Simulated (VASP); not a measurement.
Crystal: Hf2Ga.

```xyz
6
Lattice="-3.3450 3.3450 2.6470 3.3450 -3.3450 2.6470 3.3450 3.3450 -2.6470" Properties=species:S:1:pos:R:3 pbc="T T T"
Hf    1.0704    4.4154    0.0000
Hf    2.2746    1.0704    0.0000
Hf    2.2746   -1.0704    2.6470
Hf    1.0704    2.2746    2.6470
Ga    0.0000    0.0000    1.3235
Ga    0.0000    0.0000    3.9705
```

* Program: VASP 6.6.1
* Task: relaxation of cell and atoms
* Functional: LDA
* Potentials or basis: VASP PAW LDA potentials, release 64 (Hf_pv, Ga_d)
* Cutoff: 600 eV
* k mesh: 10 × 10 × 10
* Occupations: methfessel-paxton, width 0.1 eV
* Spin: no spin polarisation

At the start: pressure -7.4 GPa; volume 19.74 Å³/atom.

How do energy, volume and symmetry change on relaxing?

Over 9 steps the energy falls by 43.4 meV/atom and the volume is 18.51 Å³/atom (-6.3 %); space group I4/mcm (No. 140, to 0.05 Å).

Step by step:
| step | energy change (eV) | largest force (eV/Å) | pressure (GPa) | volume (Å³) |
| --- | --- | --- | --- | --- |
| 1 | 0.0000 | 0.5702 | -7.35 | 118.47 |
| 2 | 0.0203 | 0.5471 | 11.36 | 103.59 |
| 3 | -0.2058 | 0.5748 | 0.73 | 110.90 |
| 4 | -0.2519 | 0.2143 | 0.25 | 110.97 |
| 5 | -0.2564 | 0.0585 | 0.07 | 111.00 |
| 6 | -0.2598 | 0.0197 | -0.09 | 111.13 |
| 7 | -0.2602 | 0.0007 | -0.18 | 111.20 |
| 8 | -0.2602 | 0.0033 | 0.25 | 110.86 |
| 9 | -0.2603 | 0.0019 | -0.01 | 111.05 |

Final structure:
```yaml
crystal:
  lattice:
    - [-3.26229, 3.26229, 2.60872]
    - [3.26229, -3.26229, 2.60872]
    - [3.26229, 3.26229, -2.60872]
  atoms:
    - { symbol: Hf, position: [0.65374, 0.15374, 0.80748] }
    - { symbol: Hf, position: [0.15374, 0.34626, 0.50000] }
    - { symbol: Hf, position: [0.34626, 0.84626, 0.19252] }
    - { symbol: Hf, position: [0.84626, 0.65374, 0.50000] }
    - { symbol: Ga, position: [0.25000, 0.25000, 0.00000] }
    - { symbol: Ga, position: [0.75000, 0.75000, 0.00000] }
```

Run time: the LDA cell relaxation behind this (6 atoms in its input) took 15 min of wall time on 2 MPI ranks of Intel Xeon 6975P-C (Granite Rapids). The command was `mpirun -np 2 vasp_std > vasp.out`. The host was shared with other jobs.
